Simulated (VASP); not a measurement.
# LaZn (Pm-3m) in VASP: notebook

The runs below take LaZn through single point, with r2SCAN.

All numbers are computed with VASP 6.6.1; they aren't measurements. Logs are shortened: lines on timing, memory, paths and dates and some standing lists are left out, and cuts for length are marked.

### 1 The cell of the first run

It takes space group Pm-3m (No. 221, cubic). The conventional cell has a = 3.570 Å, b = 3.570 Å, c = 3.570 Å, α = 90.00°, β = 90.00°, γ = 90.00°. Within 4.1 Å of La (site symmetry m-3m) lie 8 Zn at 3.09 Å and 6 La at 3.57 Å. Zn (site symmetry m-3m) has 8 La at 3.09 Å and 6 Zn at 3.57 Å within 4.1 Å.

### 2 Single point, r2SCAN

Input file POSCAR:

```
LaZn
1.0
    3.5703581444      0.0000000000      0.0000000000
    0.0000000000      3.5703581444      0.0000000000
    0.0000000000      0.0000000000      3.5703581444
La Zn
1 1
Direct
    0.5000000000      0.5000000000      0.5000000000
    0.0000000000      0.0000000000      0.0000000000
```

Input file INCAR.step1:

```
PREC = Accurate ; ENCUT = 520
ISMEAR = -1 ; SIGMA = 0.1
LREAL = F ; LASPH = T
NELM = 100 ; NBANDS = 18
GGA = PE ; ALGO = Normal
EDIFF = 1E-4 ; LWAVE = T
LCHARG = F
```

Input file INCAR.step2:

```
PREC = Accurate ; ENCUT = 520
EDIFF = 1E-7 ; ISMEAR = -1
SIGMA = 0.1 ; LREAL = F
LASPH = T ; NELM = 100
ALGO = Normal ; ISIF = 2
LWAVE = F ; LCHARG = F
METAGGA = R2SCAN ; LMIXTAU = T
NBANDS = 18 ; ISTART = 1
```

Input file KPOINTS:

```
regular mesh
0
Gamma
  9 9 9
```

Potentials or basis: VASP PAW PBE potentials, release 64 (La, Zn).

Command:

```
cat potpaw_PBE.64/La/POTCAR potpaw_PBE.64/Zn/POTCAR > POTCAR
cp INCAR.step1 INCAR
mpirun -np 1 vasp_std > vasp.out
cp INCAR.step2 INCAR
mpirun -np 1 vasp_std > vasp.out
```

OUTCAR:

```text
PREC = Accurate
   ENCUT = 520
   EDIFF = 1E-7
   ISMEAR = -1
   LREAL = F
   LASPH = T
   NELM = 100
   ISIF = 2
   METAGGA = R2SCAN
   ISTART = 1

 ion  position               nearest neighbor table
   1  0.500  0.500  0.500-   2 3.09   2 3.09   2 3.09   2 3.09   2 3.09   2 3.09   2 3.09   2 3.09

   2  0.000  0.000  0.000-   1 3.09   1 3.09   1 3.09   1 3.09   1 3.09   1 3.09   1 3.09   1 3.09

  LATTYP: Found a simple cubic cell.
 ALAT       =     3.5703581444

  Lattice vectors:

 A1 = (   3.5703581444,   0.0000000000,   0.0000000000)
 A2 = (   0.0000000000,   3.5703581444,   0.0000000000)
 A3 = (   0.0000000000,   0.0000000000,   3.5703581444)

Analysis of symmetry for initial positions (statically):
=====================================================================
 Subroutine PRICEL returns:
 Original cell was already a primitive cell.

 Routine SETGRP: Setting up the symmetry group for a
 simple cubic supercell.

 Subroutine GETGRP returns: Found 48 space group operations
 (whereof 48 operations were pure point group operations)
 out of a pool of 48 trial point group operations.

The static configuration has the point symmetry O_h .

Analysis of symmetry for dynamics (positions and initial velocities):
=====================================================================
 Subroutine PRICEL returns:
 Original cell was already a primitive cell.

 Routine SETGRP: Setting up the symmetry group for a
 simple cubic supercell.

 Subroutine GETGRP returns: Found 48 space group operations
 (whereof 48 operations were pure point group operations)
 out of a pool of 48 trial point group operations.

The dynamic configuration has the point symmetry O_h .

 Subroutine INISYM returns: Found 48 space group operations
 (whereof 48 operations are pure point group operations),
 and found     1 'primitive' translations

----------------------------------------------------------------------------------------

                                     Primitive cell

  volume of cell :      45.5130

  direct lattice vectors                    reciprocal lattice vectors
     3.570358144  0.000000000  0.000000000     0.280083947  0.000000000  0.000000000
     0.000000000  3.570358144  0.000000000     0.000000000  0.280083947  0.000000000
     0.000000000  0.000000000  3.570358144     0.000000000  0.000000000  0.280083947

  length of vectors
     3.570358144  3.570358144  3.570358144     0.280083947  0.280083947  0.280083947

  position of ions in fractional coordinates (direct lattice)
     0.500000000  0.500000000  0.500000000
     0.000000000  0.000000000  0.000000000

  ion indices of the primitive-cell ions
   primitive index   ion index
                 1           1
                 2           2

----------------------------------------------------------------------------------------

 KPOINTS: regular mesh

Automatic generation of k-mesh.
 Grid dimensions read from file:
 generate k-points for:    9    9    9

 Generating k-lattice:

  Cartesian coordinates                     Fractional coordinates (reciprocal lattice)
     0.031120439  0.000000000  0.000000000     0.111111111  0.000000000  0.000000000
     0.000000000  0.031120439  0.000000000     0.000000000  0.111111111  0.000000000
     0.000000000  0.000000000  0.031120439     0.000000000  0.000000000  0.111111111

  Length of vectors
     0.031120439  0.031120439  0.031120439

  Shift w.r.t. Gamma in fractional coordinates (k-lattice)
     0.000000000  0.000000000  0.000000000

 Subroutine IBZKPT returns following result:
 ===========================================

 Found     35 irreducible k-points:

 Following reciprocal coordinates:
            Coordinates               Weight
  0.000000  0.000000  0.000000      1.000000
  0.111111  0.000000  0.000000      6.000000
  0.222222  0.000000  0.000000      6.000000
  0.333333  0.000000  0.000000      6.000000
  0.444444  0.000000  0.000000      6.000000
  0.111111  0.111111  0.000000     12.000000
[... 16 lines left out ...]
  0.333333  0.333333  0.111111     24.000000
[... 51 lines left out ...]
  band No.  band energies     occupation
      1     -26.1131      2.00000
      2      -9.1267      2.00000
      3      -9.0804      2.00000
      4      -8.9148      2.00000
      5      -0.0150      2.00000
      6       0.0137      2.00000
[... 10 lines left out ...]
     17      10.2449      0.00000
     18      10.2611      0.00000

 k-point     7 :       0.2222    0.1111    0.0000
  band No.  band energies     occupation
      1     -26.0750      2.00000
      2      -9.5182      2.00000
      3      -9.0576      2.00000
      4      -8.8784      2.00000
      5       0.0076      2.00000
      6       0.0942      2.00000
[... 10 lines left out ...]
     17      10.2737      0.00000
     18      10.2894      0.00000

 k-point     8 :       0.3333    0.1111    0.0000
  band No.  band energies     occupation
      1     -26.0310      2.00000
      2      -9.9441      2.00000
      3      -9.0092      2.00000
      4      -8.8365      2.00000
      5       0.0282      2.00000
      6       0.1848      2.00000
[... 10 lines left out ...]
     17      10.2878      0.00000
     18      10.3183      0.00000
[... 229 lines left out ...]
     17      10.2122      0.00000
     18      10.3953      0.00000

 k-point    20 :       0.2222    0.2222    0.1111
  band No.  band energies     occupation
      1     -26.0234      2.00000
      2      -9.4823      2.00000
      3      -9.3898      2.00000
      4      -8.9971      2.00000
      5       0.0652      2.00000
      6       0.1333      2.00000
[... 10 lines left out ...]
     17      10.3552      0.00000
     18      10.4579      0.00000

 k-point    21 :       0.3333    0.2222    0.1111
  band No.  band energies     occupation
      1     -25.9805      2.00000
      2      -9.8479      2.00000
      3      -9.3651      2.00000
      4      -8.9484      2.00000
      5       0.0748      2.00000
      6       0.1299      2.00000
[... 10 lines left out ...]
     17      10.4026      0.00000
     18      10.4822      0.00000

 k-point    22 :       0.4444    0.2222    0.1111
  band No.  band energies     occupation
      1     -25.9522      2.00000
      2     -10.0954      2.00000
      3      -9.3228      2.00000
      4      -8.9159      2.00000
      5       0.0787      2.00000
      6       0.1130      2.00000
[... 10 lines left out ...]
     17      10.4398      0.00000
     18      10.4670      0.00000

 k-point    23 :       0.3333    0.3333    0.1111
  band No.  band energies     occupation
      1     -25.9387      2.00000
      2      -9.7938      2.00000
      3      -9.7293      2.00000
      4      -8.8987      2.00000
      5       0.0757      2.00000
      6       0.1081      2.00000
[... 10 lines left out ...]
     17      10.4608      0.00000
     18      10.5552      0.00000

 k-point    24 :       0.4444    0.3333    0.1111
  band No.  band energies     occupation
      1     -25.9110      2.00000
      2     -10.0038      2.00000
      3      -9.7053      2.00000
      4      -8.8657      2.00000
      5       0.0681      2.00000
      6       0.0833      2.00000
[... 10 lines left out ...]
     17      10.5211      0.00000
     18      10.5716      0.00000

 [... further k-points ...]
[... 5 lines left out ...]
  --------------------------------------------------------------------------------------
  -------------------------------------------------------------------------------------
  Total        2.8399181      2.8399181      2.8399181     -0.0000000      0.0000000     -0.0000000
  in kB       99.9726138     99.9726138     99.9726138     -0.0000000      0.0000000     -0.0000000
  external PRESSURE =      99.9726138 kB  Pullay stress =       0.0000000 kB

 VOLUME and BASIS-vectors are now :
 -----------------------------------------------------------------------------
  energy-cutoff  :      520.00
  volume of cell :       45.51
      direct lattice vectors                 reciprocal lattice vectors
     3.570358144  0.000000000  0.000000000     0.280083947  0.000000000  0.000000000
     0.000000000  3.570358144  0.000000000     0.000000000  0.280083947  0.000000000
     0.000000000  0.000000000  3.570358144     0.000000000  0.000000000  0.280083947

 POSITION                                       TOTAL-FORCE (eV/Angst)
 -----------------------------------------------------------------------------------
      1.78518      1.78518      1.78518         0.000000      0.000000      0.000000
      0.00000      0.00000      0.00000         0.000000      0.000000      0.000000
 -----------------------------------------------------------------------------------
    total drift:                               -0.000000      0.000000      0.000000

  FREE ENERGIE OF THE ION-ELECTRON SYSTEM (eV)
  ---------------------------------------------------
  free  energy   TOTEN  =       -39.1310700414 eV

  energy  without entropy=      -39.0638312045  energy(sigma->0) =      -39.09745062
```

It took 1.7 min on 1 thread of Intel Xeon Platinum 8375C at 2.90GHz (Ice Lake), shared host; peak memory 0.2 GiB.

What came out:

| Property | Result |
| --- | --- |
| Free energy | -39.1311 eV |
| Pressure | 10.0 GPa |
| Band gap on the k mesh | zero (an odd number of electrons rules out a gap without spin polarisation) |

Caveat: the cell is squeezed below the rest volume of this level; the PAW data sets were made with another functional, which shifts forces and pressure a little; spin-orbit coupling is left out, which moves the levels of the heavy elements.

### 3 Single point, r2SCAN

This run uses another cell than the first one, of 24.33 Å³/atom.

Input file POSCAR:

```
LaZn
1.0
    3.6507191564      0.0000000000      0.0000000000
    0.0000000000      3.6507191564      0.0000000000
    0.0000000000      0.0000000000      3.6507191564
La Zn
1 1
Direct
    0.5000000000      0.5000000000      0.5000000000
    0.0000000000      0.0000000000      0.0000000000
```

Input file INCAR.step1:

```
ALGO     = Normal         # electronic algorithm
EDIFF    = 1E-4           # SCF threshold, eV
ENCUT    = 520            # plane-wave cutoff, eV
GGA      = PE             # functional
ISMEAR   = -1             # smearing method
LASPH    = T              # aspherical terms in the spheres
LCHARG   = F              # write CHGCAR
LREAL    = F              # projectors in reciprocal space
LWAVE    = T              # write WAVECAR
NBANDS   = 18             # bands
NELM     = 100            # most SCF steps
PREC     = Accurate       # precision mode
SIGMA    = 0.1            # smearing width, eV
```

Input file INCAR.step2:

```
ALGO     = Normal         # electronic algorithm
EDIFF    = 1E-6           # SCF threshold, eV
ENCUT    = 520            # plane-wave cutoff, eV
ISIF     = 2              # what is computed and relaxed
ISMEAR   = -1             # smearing method
ISTART   = 1            
LASPH    = T              # aspherical terms in the spheres
LCHARG   = T              # write CHGCAR
LELF     = T              # ELF
LMIXTAU  = T            
LREAL    = F              # projectors in reciprocal space
LVHAR    = T            
LWAVE    = F              # write WAVECAR
METAGGA  = R2SCAN         # meta-GGA
NBANDS   = 18             # bands
NELM     = 100            # most SCF steps
PREC     = Accurate       # precision mode
SIGMA    = 0.1            # smearing width, eV
```

Input file KPOINTS:

```
k-points
0
Gamma
  9 9 9
```

Potentials or basis: VASP PAW PBE potentials, release 64 (La, Zn).

Command:

```
cat potpaw_PBE.64/La/POTCAR potpaw_PBE.64/Zn/POTCAR > POTCAR
cp INCAR.step1 INCAR
mpirun -np 1 vasp_std > vasp.out
cp INCAR.step2 INCAR
mpirun -np 1 vasp_std > vasp.out
```

Run time: 97 s. Hardware: 1 thread of Intel Xeon Platinum 8375C at 2.90GHz (Ice Lake), shared host; peak memory 0.2 GiB.

Results (log left out):

- Free energy: -39.2754 eV
- Pressure: 5.0 GPa
- Band gap on the k mesh: zero (an odd number of electrons rules out a gap without spin polarisation)

Levels at points of the mesh, in eV from the Fermi level:
```
           k point  band 10  band 11  band 12  band 13  band 14  band 15
(0.00, 0.00, 0.00)    -6.54    -0.41    -0.41     2.22     2.22     2.22
```

Caveat: the cell is squeezed below the rest volume of this level; the PAW data sets were made with another functional, which shifts forces and pressure a little; spin-orbit coupling is left out, which moves the levels of the heavy elements.

### 4 Single point, r2SCAN

This run uses another cell than the first one, of 25.55 Å³/atom.

Input file POSCAR:

```
LaZn
1.0
    3.7109246669      0.0000000000      0.0000000000
    0.0000000000      3.7109246669      0.0000000000
    0.0000000000      0.0000000000      3.7109246669
La Zn
1 1
Direct
    0.5000000000      0.5000000000      0.5000000000
    0.0000000000      0.0000000000      0.0000000000
```

Input file INCAR.step1:

```
ALGO = Normal ; EDIFF = 1E-4
ENCUT = 520 ; GGA = PE
ISMEAR = -1 ; LASPH = True
LCHARG = False ; LREAL = False
LWAVE = True ; NBANDS = 18
NELM = 100 ; PREC = Accurate
SIGMA = 0.1
```

Input file INCAR.step2:

```
ALGO = Normal ; EDIFF = 1E-6
ENCUT = 520 ; ISIF = 2
ISMEAR = -1 ; ISTART = 1
LASPH = True ; LCHARG = False
LMIXTAU = True ; LREAL = False
LWAVE = False ; METAGGA = R2SCAN
NBANDS = 18 ; NELM = 100
PREC = Accurate ; SIGMA = 0.1
```

KPOINTS is that of step 3.

Command:

```
cat potpaw_PBE.64/La/POTCAR potpaw_PBE.64/Zn/POTCAR > POTCAR
cp INCAR.step1 INCAR
mpirun -np 1 vasp_std > vasp.out
cp INCAR.step2 INCAR
mpirun -np 1 vasp_std > vasp.out
```

Wall time 89 s (1 thread of Intel Xeon Platinum 8375C at 2.90GHz (Ice Lake), shared host); peak memory 0.2 GiB.

The run converged. Its results:

* Free energy: -39.3274 eV
* Pressure: 1.9 GPa
* Band gap on the k mesh: zero (an odd number of electrons rules out a gap without spin polarisation)

Levels at points of the mesh, in eV from the Fermi level:
```csv
k point,band 8,band 9,band 10,band 11,band 12,band 13,band 14,band 15,band 16,band 17
"(0.00, 0.00, 0.00)",-7.24,-7.24,-6.44,-0.36,-0.36,2.10,2.10,2.10,2.31,2.31
```

Caveat: the PAW data sets were made with another functional, which shifts forces and pressure a little; spin-orbit coupling is left out, which moves the levels of the heavy elements.

### 5 Single point, r2SCAN

This run uses another cell than the first one, of 26.56 Å³/atom.

Input file POSCAR:

```
LaZn
1.0
    3.7591826520      0.0000000000      0.0000000000
    0.0000000000      3.7591826520      0.0000000000
    0.0000000000      0.0000000000      3.7591826520
La Zn
1 1
Direct
    0.5000000000      0.5000000000      0.5000000000
    0.0000000000      0.0000000000      0.0000000000
```

Input file INCAR.step1:

```
  ALGO = Normal
  EDIFF = 1E-4
  ENCUT = 520
  GGA = PE
  ISMEAR = -1
  LASPH = T
  LCHARG = F
  LREAL = F
  LWAVE = T
  NBANDS = 18
  NELM = 80
  PREC = Accurate
  SIGMA = 0.1
```

Input file INCAR.step2:

```
  ALGO = Normal
  EDIFF = 1E-7
  ENCUT = 520
  ISIF = 2
  ISMEAR = -1
  ISTART = 1
  LASPH = T
  LCHARG = F
  LMIXTAU = T
  LREAL = F
  LWAVE = F
  METAGGA = R2SCAN
  NBANDS = 18
  NELM = 80
  PREC = Accurate
  SIGMA = 0.1
```

KPOINTS is that of step 4.

Command:

```
cat potpaw_PBE.64/La/POTCAR potpaw_PBE.64/Zn/POTCAR > POTCAR
cp INCAR.step1 INCAR
mpirun -np 1 vasp_std > vasp.out
cp INCAR.step2 INCAR
mpirun -np 1 vasp_std > vasp.out
```

Run time: 1.8 min. Hardware: 1 thread of Intel Xeon Platinum 8375C at 2.90GHz (Ice Lake), shared host; peak memory 0.21 GiB.

The run converged. Its results:

```yaml
Free_energy: -39.3390 eV
Pressure: 0.0 GPa
Band_gap_on_the_k_mesh: zero (an odd number of electrons rules out a gap without spin polarisation)
```

Levels at points of the mesh, in eV from the Fermi level:
```tsv
k point	band 8	band 9	band 10	band 11	band 12	band 13	band 14	band 15	band 16	band 17
(0.00, 0.00, 0.00)	-7.19	-7.19	-6.35	-0.32	-0.32	2.00	2.00	2.00	2.20	2.20
```

Caveat: the PAW data sets were made with another functional, which shifts forces and pressure a little; spin-orbit coupling is left out, which moves the levels of the heavy elements.

### 6 Single point, r2SCAN

This run uses another cell than the first one, of 27.75 Å³/atom.

Input file POSCAR:

```
LaZn
1.0
    3.8145579665      0.0000000000      0.0000000000
    0.0000000000      3.8145579665      0.0000000000
    0.0000000000      0.0000000000      3.8145579665
La Zn
1 1
Direct
    0.5000000000      0.5000000000      0.5000000000
    0.0000000000      0.0000000000      0.0000000000
```

Input file INCAR.step1:

```
SYSTEM = LaZn
PREC = Accurate
ENCUT = 520
ISMEAR = -1
SIGMA = 0.1
LREAL = .False.
LASPH = .True.
NELM = 60
NBANDS = 18
GGA = PE
ALGO = Normal
EDIFF = 1E-4
LWAVE = .True.
LCHARG = .False.
```

Input file INCAR.step2:

```
SYSTEM = LaZn
PREC = Accurate
ENCUT = 520
EDIFF = 1E-6
ISMEAR = -1
SIGMA = 0.1
LREAL = .False.
LASPH = .True.
NELM = 60
ALGO = Normal
ISIF = 2
LWAVE = .False.
LCHARG = .False.
METAGGA = R2SCAN
LMIXTAU = .True.
NBANDS = 18
ISTART = 1
```

Input file KPOINTS:

```
Automatic mesh
0
Gamma
  9 9 9
  0 0 0
```

Potentials or basis: VASP PAW PBE potentials, release 64 (La, Zn).

Command:

```
cat potpaw_PBE.64/La/POTCAR potpaw_PBE.64/Zn/POTCAR > POTCAR
cp INCAR.step1 INCAR
mpirun -np 1 vasp_std > vasp.out
cp INCAR.step2 INCAR
mpirun -np 1 vasp_std > vasp.out
```

It took 2 min on 1 thread of Intel Xeon Platinum 8375C at 2.90GHz (Ice Lake), shared host; peak memory 0.21 GiB.

It converged, with:

```
Free energy            : -39.3235 eV
Pressure               : -1.9 GPa
Band gap on the k mesh : zero (an odd number of electrons rules out a gap without spin polarisation)
```

Levels at points of the mesh, in eV from the Fermi level:
| k point | band 7 | band 8 | band 9 | band 10 | band 11 | band 12 | band 13 | band 14 | band 15 | band 16 |
| --- | --- | --- | --- | --- | --- | --- | --- | --- | --- | --- |
| (0.00, 0.00, 0.00) | -7.14 | -7.14 | -7.14 | -6.24 | -0.28 | -0.28 | 1.89 | 1.89 | 1.89 | 2.08 |

Caveat: the PAW data sets were made with another functional, which shifts forces and pressure a little; spin-orbit coupling is left out, which moves the levels of the heavy elements.

### 7 Overview

```csv
cell,gap on the mesh (eV),pressure (GPa)
"a = 3.570 Å, 2 atoms",none,10.0
"a = 3.651 Å, 2 atoms",none,5.0
"a = 3.711 Å, 2 atoms",none,1.9
"a = 3.759 Å, 2 atoms",none,0.0
"a = 3.815 Å, 2 atoms",none,-1.9
```

Alike in all rows: task single point; level r2SCAN; potentials or basis VASP PAW PBE potentials, release 64 (La, Zn); no spin polarisation; k mesh 9 × 9 × 9; cutoff (eV) 520; smearing fermi-dirac 0.1 eV.

Caveats: the PAW data sets were made with another functional, which shifts forces and pressure a little; spin-orbit coupling is left out, which moves the levels of the heavy elements; the cell is squeezed below the rest volume of this level (at least some runs).

Absolute energies hang on the potentials; compare differences alone.
